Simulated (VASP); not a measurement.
# Which magnetic order does EuZn2As2 take?, part 3 of 4

Aim: compare collinear orders of EuZn2As2. The start is a computed cell from the Materials Project.

VASP 6.6.1, plane waves and PAW; the level of theory is named at each step.

Still holding for the runs below: The cell holds one magnetic atom, so no antiferromagnetic order fits into it.

So far. Step 2 (Magnetic order, 5 atoms, start order ferro): The largest moment at the end is 6.73 μB, and the moments of the cell sum to 6.99 μB. Step 3 (Magnetic order, 10 atoms, start order antiferro …): The largest moment at the end is 6.73 μB, and the moments of the cell sum to 0.00 μB.

## Step 4: Spin-orbit coupling, axis [0.0, 0.0, 1.0]

This step: PBE, DFT+U (Eu f 6 eV), spin-orbit coupling, spin-polarised from a ferromagnetic start; plane waves and PAW (Eu, Zn, As) (VASP 6.6.1).

System of this step: EuZn2As2. It takes space group P-3m1 (No. 164, trigonal). Conventional cell: a = 4.207 Å, b = 4.207 Å, c = 7.088 Å, α = 90.00°, β = 90.00°, γ = 120.00°. Nearest to Eu lie 6 As at 3.08 Å. Nearest to Zn lie 4 As at 2.53 to 2.59 Å. Nearest to As lie 4 Zn at 2.53 to 2.59 Å and 3 Eu at 3.08 Å. Farther neighbours are not listed.

SAXIS turns the moments; symmetry is off, so that every direction uses the same k-points.

Input file INCAR:

```
SYSTEM = EuZn2As2
PREC = Accurate
ENCUT = 420
EDIFF = 1E-07
NELM = 150
ISMEAR = -1
SIGMA = 0.15
LREAL = .FALSE.
ALGO = Normal
GGA = PE
LNONCOLLINEAR = .TRUE.
MAGMOM = 0 0 6.727 0 0 -0.007 0 0 -0.007 0 0 -0.026 0 0 -0.026
NBANDS = 62
GGA_COMPAT = .FALSE.
LASPH = .TRUE.
LSORBIT = .TRUE.
LORBMOM = .TRUE.
ISYM = -1
LDAU = .TRUE.
LDAUTYPE = 2
LDAUL = 3 -1 -1
LDAUU = 6 0 0
LDAUJ = 0 0 0
LDAUPRINT = 1
LMAXMIX = 6
AMIX = 0.2
BMIX = 1E-04
AMIX_MAG = 0.8
BMIX_MAG = 1E-04
LORBIT = 11
LWAVE = .FALSE.
LCHARG = .FALSE.
KPAR = 4
SAXIS = 0 0 1
ISIF = 0
```

Input file POSCAR:

```
EuZn2As2
1.0
    4.2070070711      0.0000000000      0.0000000000
   -2.1035035355      3.6433749974      0.0000000000
    0.0000000000      0.0000000000      7.0875974526
Eu Zn As
1 2 2
Direct
    0.0000000000      0.0000000000      0.0000000000
    0.6666666700      0.3333333300      0.3675067300
    0.3333333300      0.6666666700      0.6324932700
    0.6666666700      0.3333333300      0.7330531300
    0.3333333300      0.6666666700      0.2669468700
```

Input file KPOINTS:

```
Automatic mesh
0
Gamma
8 8 4
0 0 0
```

The projector-augmented-wave data sets are Eu, Zn and As (PBE family, release 64).

Launch:

```sh
$ mpirun -np 4 vasp_ncl
```

What it wrote:

```text
[... set-up lines as in an earlier step ...]
 entering main loop
       N       E                     dE             d eps       ncg     rms          rms(c)
DAV:   1     0.406952585546E+03    0.40695E+03   -0.17912E+04 44970   0.470E+03
DAV:   2     0.939255082985E+02   -0.31303E+03   -0.28950E+03 41894   0.641E+02
DAV:   3    -0.670961847188E+01   -0.10064E+03   -0.96771E+02 40888   0.256E+02
DAV:   4    -0.188969433151E+02   -0.12187E+02   -0.12066E+02 51506   0.929E+01
DAV:   5    -0.208421908712E+02   -0.19452E+01   -0.19401E+01 62504   0.318E+01    0.655E+01
DAV:   6    -0.260818466102E+02   -0.52397E+01   -0.69259E+00 55400   0.412E+01    0.348E+01
DAV:   7    -0.262533201524E+02   -0.17147E+00   -0.30222E+00 62624   0.369E+01    0.244E+01
DAV:   8    -0.262162052812E+02    0.37115E-01   -0.56791E-01 57420   0.126E+01    0.162E+01
DAV:   9    -0.262155980233E+02    0.60726E-03   -0.20125E-01 58430   0.906E+00    0.912E+00
DAV:  10    -0.262325378317E+02   -0.16940E-01   -0.10295E-01 54300   0.393E+00    0.426E+00
DAV:  11    -0.262262457857E+02    0.62920E-02   -0.33297E-02 58712   0.354E+00    0.350E+00
DAV:  12    -0.262259040891E+02    0.34170E-03   -0.15068E-02 50984   0.133E+00    0.326E+00
DAV:  13    -0.262256092615E+02    0.29483E-03   -0.78559E-03 54556   0.687E-01    0.187E+00
DAV:  14    -0.262255466770E+02    0.62585E-04   -0.40299E-03 48702   0.555E-01    0.110E+00
DAV:  15    -0.262256580099E+02   -0.11133E-03   -0.14809E-03 53938   0.330E-01    0.448E-01
DAV:  16    -0.262257074856E+02   -0.49476E-04   -0.68771E-04 47362   0.213E-01    0.114E-01
DAV:  17    -0.262256814222E+02    0.26063E-04   -0.77511E-04 45030   0.197E-01    0.795E-02
DAV:  18    -0.262256987223E+02   -0.17300E-04   -0.64058E-04 42008   0.167E-01    0.536E-02
DAV:  19    -0.262256741755E+02    0.24547E-04   -0.32821E-04 45114   0.131E-01    0.443E-02
DAV:  20    -0.262256915529E+02   -0.17377E-04   -0.22635E-04 45388   0.112E-01    0.871E-02
DAV:  21    -0.262256842351E+02    0.73178E-05   -0.11245E-04 49786   0.811E-02    0.757E-02
DAV:  22    -0.262256887904E+02   -0.45553E-05   -0.43185E-05 50922   0.427E-02    0.897E-02
DAV:  23    -0.262256859334E+02    0.28569E-05   -0.25126E-05 48016   0.445E-02    0.856E-02
DAV:  24    -0.262256887074E+02   -0.27740E-05   -0.18108E-05 42784   0.298E-02    0.755E-02
DAV:  25    -0.262256894592E+02   -0.75180E-06   -0.65123E-05 39068   0.461E-02    0.693E-02
DAV:  26    -0.262256861963E+02    0.32629E-05   -0.39909E-05 38452   0.377E-02    0.624E-02
DAV:  27    -0.262256868655E+02   -0.66916E-06   -0.19242E-05 42406   0.330E-02    0.627E-02
DAV:  28    -0.262256862846E+02    0.58092E-06   -0.86693E-06 41506   0.216E-02    0.607E-02
DAV:  29    -0.262256859389E+02    0.34564E-06   -0.60706E-06 42482   0.165E-02    0.604E-02
DAV:  30    -0.262256859170E+02    0.21902E-07   -0.25613E-06 40530   0.110E-02    0.597E-02
DAV:  31    -0.262256859748E+02   -0.57835E-07   -0.13517E-06 38334   0.906E-03    0.593E-02
DAV:  32    -0.262256860039E+02   -0.29106E-07   -0.34949E-07 28214   0.605E-03
   1 F= -.26225686E+02 E0= -.26213163E+02  d E =-.250468E-01  mag=     0.0046     0.0003     6.9547
```

Run time: 19 min. Hardware: 4 MPI ranks of AMD EPYC 9R45, shared host; peak memory 7 GiB.

OUTCAR, selected parts (step 4):

```text
 Found    256 irreducible k-points:

   k-points           NKPTS =    256   k-points in BZ     NKDIM =    256   number of bands    NBANDS=     62

   NELECT =      51.0000    total number of electrons

atom =   1  type =  1  l = 3

 onsite density matrix

spin component  1

  0.9705 -0.0000 -0.0000 -0.0012 -0.0000 -0.0000  0.0000     -0.0000 -0.0000 -0.0000  0.0000 -0.0000  0.0000  0.0028
 -0.0000  0.9704 -0.0000 -0.0000  0.0033 -0.0000 -0.0000      0.0000  0.0000 -0.0001  0.0000  0.0000  0.0021  0.0000
 -0.0000 -0.0000  0.9690  0.0000 -0.0000  0.0033 -0.0000      0.0000  0.0001  0.0000  0.0000  0.0011  0.0000  0.0000
 -0.0012 -0.0000  0.0000  0.9723 -0.0000 -0.0000 -0.0000     -0.0000 -0.0000 -0.0000 -0.0000  0.0000 -0.0000  0.0002
 -0.0000  0.0033 -0.0000 -0.0000  0.9690 -0.0000  0.0000      0.0000 -0.0000 -0.0011 -0.0000  0.0000 -0.0001  0.0000
 -0.0000 -0.0000  0.0033 -0.0000 -0.0000  0.9704 -0.0000     -0.0000 -0.0021 -0.0000  0.0000  0.0001 -0.0000  0.0000
  0.0000 -0.0000 -0.0000 -0.0000  0.0000 -0.0000  0.9746     -0.0028 -0.0000 -0.0000 -0.0002 -0.0000 -0.0000 -0.0000

spin component  2

  0.0003  0.0241 -0.0000 -0.0000  0.0001 -0.0000 -0.0000     -0.0000  0.0000 -0.0001 -0.0000  0.0000 -0.0241 -0.0000
 -0.0196  0.0003  0.0297 -0.0001 -0.0000  0.0002  0.0000      0.0000 -0.0002 -0.0000  0.0000 -0.0297 -0.0000 -0.0197
 -0.0000 -0.0263  0.0003 -0.0000 -0.0002  0.0000  0.0000      0.0000 -0.0000 -0.0002 -0.0443 -0.0000 -0.0263  0.0000
  0.0000 -0.0002 -0.0000  0.0003 -0.0422 -0.0000  0.0000      0.0000  0.0000  0.0422 -0.0000  0.0000  0.0002  0.0000
 -0.0000  0.0000 -0.0002  0.0443  0.0003 -0.0263  0.0000      0.0000  0.0263  0.0000  0.0000  0.0002 -0.0000  0.0000
  0.0000  0.0002 -0.0000  0.0000  0.0297  0.0003 -0.0197      0.0196  0.0000  0.0297  0.0001 -0.0000  0.0002 -0.0000
  0.0000  0.0000  0.0001  0.0000 -0.0000  0.0240  0.0003      0.0000  0.0240 -0.0000 -0.0000  0.0001  0.0000 -0.0000

spin component  3

  0.0003 -0.0196 -0.0000  0.0000 -0.0000  0.0000  0.0000      0.0000 -0.0000 -0.0000 -0.0000 -0.0000 -0.0196 -0.0000
  0.0241  0.0003 -0.0263 -0.0002  0.0000  0.0002  0.0000     -0.0000  0.0002  0.0000 -0.0000 -0.0263 -0.0000 -0.0240
 -0.0000  0.0297  0.0003 -0.0000 -0.0002 -0.0000  0.0001      0.0001  0.0000  0.0002 -0.0422 -0.0000 -0.0297  0.0000
 -0.0000 -0.0001 -0.0000  0.0003  0.0443  0.0000  0.0000      0.0000 -0.0000  0.0443  0.0000 -0.0000 -0.0001  0.0000
  0.0001 -0.0000 -0.0002 -0.0422  0.0003  0.0297 -0.0000     -0.0000  0.0297  0.0000 -0.0000 -0.0002  0.0000 -0.0001
 -0.0000  0.0002  0.0000 -0.0000 -0.0263  0.0003  0.0240      0.0241  0.0000  0.0263 -0.0002  0.0000 -0.0002 -0.0000
 -0.0000  0.0000  0.0000  0.0000  0.0000 -0.0197  0.0003      0.0000  0.0197 -0.0000 -0.0000 -0.0000  0.0000  0.0000

spin component  4

  0.0024  0.0000  0.0000  0.0009  0.0000  0.0000 -0.0000      0.0000  0.0000 -0.0000  0.0000  0.0000 -0.0000 -0.0012
  0.0000  0.0049  0.0000 -0.0000 -0.0004 -0.0000 -0.0000     -0.0000  0.0000  0.0000  0.0000 -0.0000 -0.0011 -0.0000
  0.0000  0.0000  0.0045 -0.0000 -0.0000 -0.0004 -0.0000      0.0000 -0.0000 -0.0000 -0.0000 -0.0006 -0.0000 -0.0000
  0.0009 -0.0000 -0.0000  0.0047  0.0000  0.0000 -0.0000     -0.0000 -0.0000  0.0000 -0.0000 -0.0000 -0.0000  0.0000
  0.0000 -0.0004 -0.0000  0.0000  0.0045  0.0000  0.0000     -0.0000  0.0000  0.0006  0.0000  0.0000  0.0000  0.0000
  0.0000 -0.0000 -0.0004  0.0000  0.0000  0.0049  0.0000      0.0000  0.0011  0.0000  0.0000 -0.0000 -0.0000 -0.0000
 -0.0000 -0.0000 -0.0000 -0.0000  0.0000  0.0000  0.0019      0.0012  0.0000  0.0000 -0.0000 -0.0000  0.0000  0.0000

 occupancies and eigenvectors

  o =  0.0002  v =  0.0002  0.0168  0.0042 -0.0002  0.0317  0.0022 -0.0000 -0.6715 -0.0000  0.0000  0.7274  0.0000  0.0000 -0.0003      0.0000  0.0022 -0.0317 -0.0000  0.0042 -0.0168 -0.0000 -0.0895 -0.0000  0.0000  0.0969 -0.0000  0.0000  0.0017
  o =  0.0007  v = -0.0000 -0.0219 -0.0000 -0.0000 -0.0001 -0.0114 -0.0001 -0.0048 -0.0000  0.0001 -0.0013  0.0000 -0.0000  0.4610      0.0000 -0.0114  0.0001  0.0000 -0.0001  0.0219  0.0003 -0.0025 -0.0001  0.0000 -0.0007 -0.0002 -0.0000 -0.8867
  o =  0.0010  v = -0.0001 -0.0264 -0.0080  0.0008  0.0083  0.0257 -0.0000  0.0000  0.1326 -0.4874  0.0000  0.4642 -0.1391 -0.0001      0.0000 -0.0255  0.0086 -0.0000  0.0083 -0.0263 -0.0001 -0.0000 -0.1390 -0.4816 -0.0001 -0.4868 -0.1374  0.0000
  o =  0.0010  v =  0.0078 -0.0004 -0.0001 -0.0619 -0.0001  0.0003 -0.0000 -0.0000  0.1960 -0.0066 -0.0001  0.6847 -0.0018 -0.0002      0.0000 -0.0003 -0.0001 -0.0000  0.0001 -0.0004  0.0078  0.0001 -0.0016  0.6721 -0.0000 -0.0055  0.1924 -0.0001
  o =  0.0021  v =  0.0003  0.0184 -0.0022  0.0002 -0.0295  0.0014 -0.0000 -0.7327  0.0001  0.0000 -0.6747 -0.0000  0.0000 -0.0003      0.0000  0.0014  0.0295  0.0000 -0.0022 -0.0184 -0.0000 -0.0545 -0.0001 -0.0001 -0.0501 -0.0000 -0.0000  0.0041
  o =  0.0023  v =  0.0275 -0.0002 -0.0001  0.0179  0.0001 -0.0000 -0.0000  0.0000  0.6809  0.0004  0.0000 -0.1945 -0.0009  0.0000      0.0000  0.0000  0.0001  0.0000  0.0001 -0.0002  0.0275  0.0001 -0.0001 -0.1935  0.0000  0.0000  0.6777 -0.0000
[...]
o =  0.9776  v =  0.5129 -0.0009 -0.0001 -0.3311 -0.0004 -0.0002  0.0001  0.0002 -0.0263  0.0000 -0.0001 -0.0150 -0.0000 -0.0000      0.0000  0.0002 -0.0005  0.0000  0.0001 -0.0009  0.7909  0.0000 -0.0000 -0.0151 -0.0000  0.0001 -0.0263  0.0003

 E-fermi :   3.6616

 k-point     1 :       0.0000    0.0000    0.0000
  band No.  band energies     occupation
    ...
     45       2.5402      0.99943
     46       3.2134      0.95202
     47       3.3182      0.90799
     48       3.4738      0.77764
     49       3.6215      0.56643
     50       3.6997      0.43669
     51       3.7247      0.39632
     52       3.7609      0.34023
     53       3.9730      0.11143
     54       4.1910      0.02849
    ...

 k-point     2 :       0.1250   -0.0000    0.0000
  band No.  band energies     occupation
    ...
     47       2.7021      0.99834
     48       2.9993      0.98805
     49       3.0340      0.98499
     50       3.3214      0.90615
     51       3.3269      0.90300
     52       4.6136      0.00175
     53       4.6816      0.00111
     54       4.7813      0.00057
     55       5.1026      0.00007
     56       5.6369      0.00000
    ...

 k-point     3 :       0.2500   -0.0000    0.0000
  band No.  band energies     occupation
    ...
     47       2.3968      0.99978
     48       2.4596      0.99967
     49       2.5346      0.99945
     50       2.7531      0.99766
     51       2.8242      0.99625
     52       4.4649      0.00470
     53       4.6837      0.00110
     54       5.4545      0.00001
     55       5.7293      0.00000
     56       6.3989      0.00000
    ...

 k-point     4 :       0.3750   -0.0000    0.0000
  band No.  band energies     occupation
    ...
     47       2.2489      0.99992
     48       2.3126      0.99988
     49       2.4749      0.99963
     50       2.5613      0.99935
     51       2.6752      0.99861
     52       4.0121      0.08809
     53       4.2345      0.02147
     54       5.9498      0.00000
     55       6.1890      0.00000
     56       6.5293      0.00000
    ...

 POSITION                                       TOTAL-FORCE (eV/Angst)
 -----------------------------------------------------------------------------------
      0.00000      0.00000      0.00000         0.000014      0.000002     -0.000052
      2.10350      1.21446      2.60474        -0.000019      0.000008      0.003249
     -0.00000      2.42892      4.48286         0.000012     -0.000010     -0.003207
      2.10350      1.21446      5.19559        -0.000004     -0.000001      0.077811
     -0.00000      2.42892      1.89201        -0.000003      0.000002     -0.077800
 -----------------------------------------------------------------------------------
    total drift:                                0.000014      0.000005      0.000004

  FREE ENERGIE OF THE ION-ELECTRON SYSTEM (eV)
  ---------------------------------------------------
  free  energy   TOTEN  =       -26.2256860039 eV

  energy  without entropy=      -26.2006391622  energy(sigma->0) =      -26.21316258

 orbital moment (x)

 # of ion     p       d       f       tot
 ------------------------------------------------
  1        -0.000  -0.000  -0.000  -0.000
  2         0.000  -0.000   0.000   0.000
  3         0.000  -0.000   0.000  -0.000
  4        -0.000  -0.000   0.000  -0.000
  5        -0.000  -0.000   0.000  -0.000
 ------------------------------------------------
           -0.000  -0.000  -0.000  -0.000

 orbital moment (y)

 # of ion     p       d       f       tot
 ------------------------------------------------
  1        -0.000  -0.000   0.000  -0.000
  2         0.000  -0.000   0.000  -0.000
  3         0.000  -0.000   0.000   0.000
  4         0.000  -0.000   0.000   0.000
  5        -0.000  -0.000   0.000  -0.000
 ------------------------------------------------
           -0.000  -0.000   0.000  -0.000

 orbital moment (z)

 # of ion     p       d       f       tot
 ------------------------------------------------
  1        -0.012  -0.003  -0.015  -0.031
  2         0.000  -0.000   0.000   0.000
  3         0.000  -0.000   0.000   0.000
  4         0.000  -0.000   0.000   0.000
  5         0.000  -0.000   0.000   0.000
 ------------------------------------------------
           -0.012  -0.004  -0.015  -0.031

 Spin-Orbit-Coupling matrix elements
 Ion:    1  E_soc:     -1.1066714
 Ion:    2  E_soc:     -0.0085768
 Ion:    3  E_soc:     -0.0085771
 Ion:    4  E_soc:     -0.0248741
 Ion:    5  E_soc:     -0.0248740

 total charge
# of ion       s       p       d       f       tot
--------------------------------------------------
    1        2.033   5.805   0.297   6.816  14.950
    2        0.548   0.442   9.757   0.000  10.747
    3        0.548   0.442   9.757   0.000  10.747
    4        1.205   1.610   0.024   0.000   2.839
    5        1.205   1.610   0.024   0.000   2.839
--------------------------------------------------
tot          5.539   9.908  19.859   6.816  42.122

 magnetization (x)
# of ion       s       p       d       f       tot
--------------------------------------------------
    1       -0.000  -0.000   0.000   0.004   0.004
    2       -0.000  -0.000   0.000   0.000  -0.000
    3       -0.000  -0.000  -0.000   0.000  -0.000
    4        0.000  -0.000   0.000   0.000  -0.000
    5       -0.000  -0.000   0.000   0.000  -0.000
--------------------------------------------------
tot         -0.000  -0.000   0.000   0.004   0.004

 magnetization (y)
# of ion       s       p       d       f       tot
--------------------------------------------------
    1       -0.000  -0.000  -0.000   0.000   0.000
    2       -0.000   0.000  -0.000   0.000  -0.000
    3       -0.000  -0.000  -0.000   0.000  -0.000
    4       -0.000  -0.000  -0.000   0.000  -0.000
    5        0.000   0.000  -0.000   0.000   0.000
--------------------------------------------------
tot          0.000   0.000  -0.000   0.000   0.000

 magnetization (z)
# of ion       s       p       d       f       tot
--------------------------------------------------
    1       -0.014  -0.109   0.057   6.761   6.695
    2       -0.002  -0.004  -0.001   0.000  -0.007
    3       -0.002  -0.004  -0.001   0.000  -0.007
    4       -0.004  -0.024   0.002   0.000  -0.026
    5       -0.004  -0.024   0.002   0.000  -0.026
--------------------------------------------------
tot         -0.026  -0.164   0.058   6.761   6.629

[... 4 parts as in an earlier step ...]

[... 4 further parts left out ...]
```

The k-mesh is coarse for a metal. DFT+U on an f shell has many metastable occupations, and no search among them was made.

This step gave:

| Item | Value |
| --- | --- |
| electronic cycles | 32 |
| electrons | 51 |
| free energy (TOTEN) | -26.23 eV |
| energy at zero smearing | -26.21 eV |
| Fermi energy | 3.662 eV |
| moment of the cell, from the last line of the log | 0.0046, 3.00e-4, 6.955 μB |
| metallic | yes |

Orbital moment by atom:

```tsv
atom	x (μB)	y (μB)	z (μB)	size
Eu1	0.0000	0.0000	-0.0310	0.0310
Zn2	0.0000	0.0000	0.0000	0.0000
Zn3	0.0000	0.0000	0.0000	0.0000
As4	0.0000	0.0000	0.0000	0.0000
As5	0.0000	0.0000	0.0000	0.0000
```

On-site spin-orbit energy by atom:

```tsv
atom	on-site spin-orbit energy (eV)
Eu1	-1.11
Zn2	-0.01
Zn3	-0.01
As4	-0.02
As5	-0.02
```

Force by atom:

```tsv
atom	x (eV/Å)	y (eV/Å)	z (eV/Å)	size
Eu1	0.0000	0.0000	-0.0001	0.0001
Zn2	0.0000	0.0000	0.0032	0.0032
Zn3	0.0000	0.0000	-0.0032	0.0032
As4	0.0000	0.0000	0.0778	0.0778
As5	0.0000	0.0000	-0.0778	0.0778
```

Spin moments are printed in the frame of SAXIS, so no table in Cartesian axes is made from them.

Energy at zero smearing: -26.21316 eV.

[end of part 3 of 4]

[Lines on the potential files, build, host, timing and source positions are cut from VASP's logs without a mark.]

[Logs are printed without paths, hosts, clocks, repeated set-up lines and the standing remarks that a program may print on its own settings, such as how far it seeks lower states.]

[Hosts, paths, dates, database ids (printed as entryN), source tags and the programs' standing remarks are cut or masked in the printed files.]

[Runs that stopped without an error message from VASP are left out.]

[In band tables of VASP the shares of atoms and orbitals are scaled to a sum of 1 inside the atoms' spheres.]
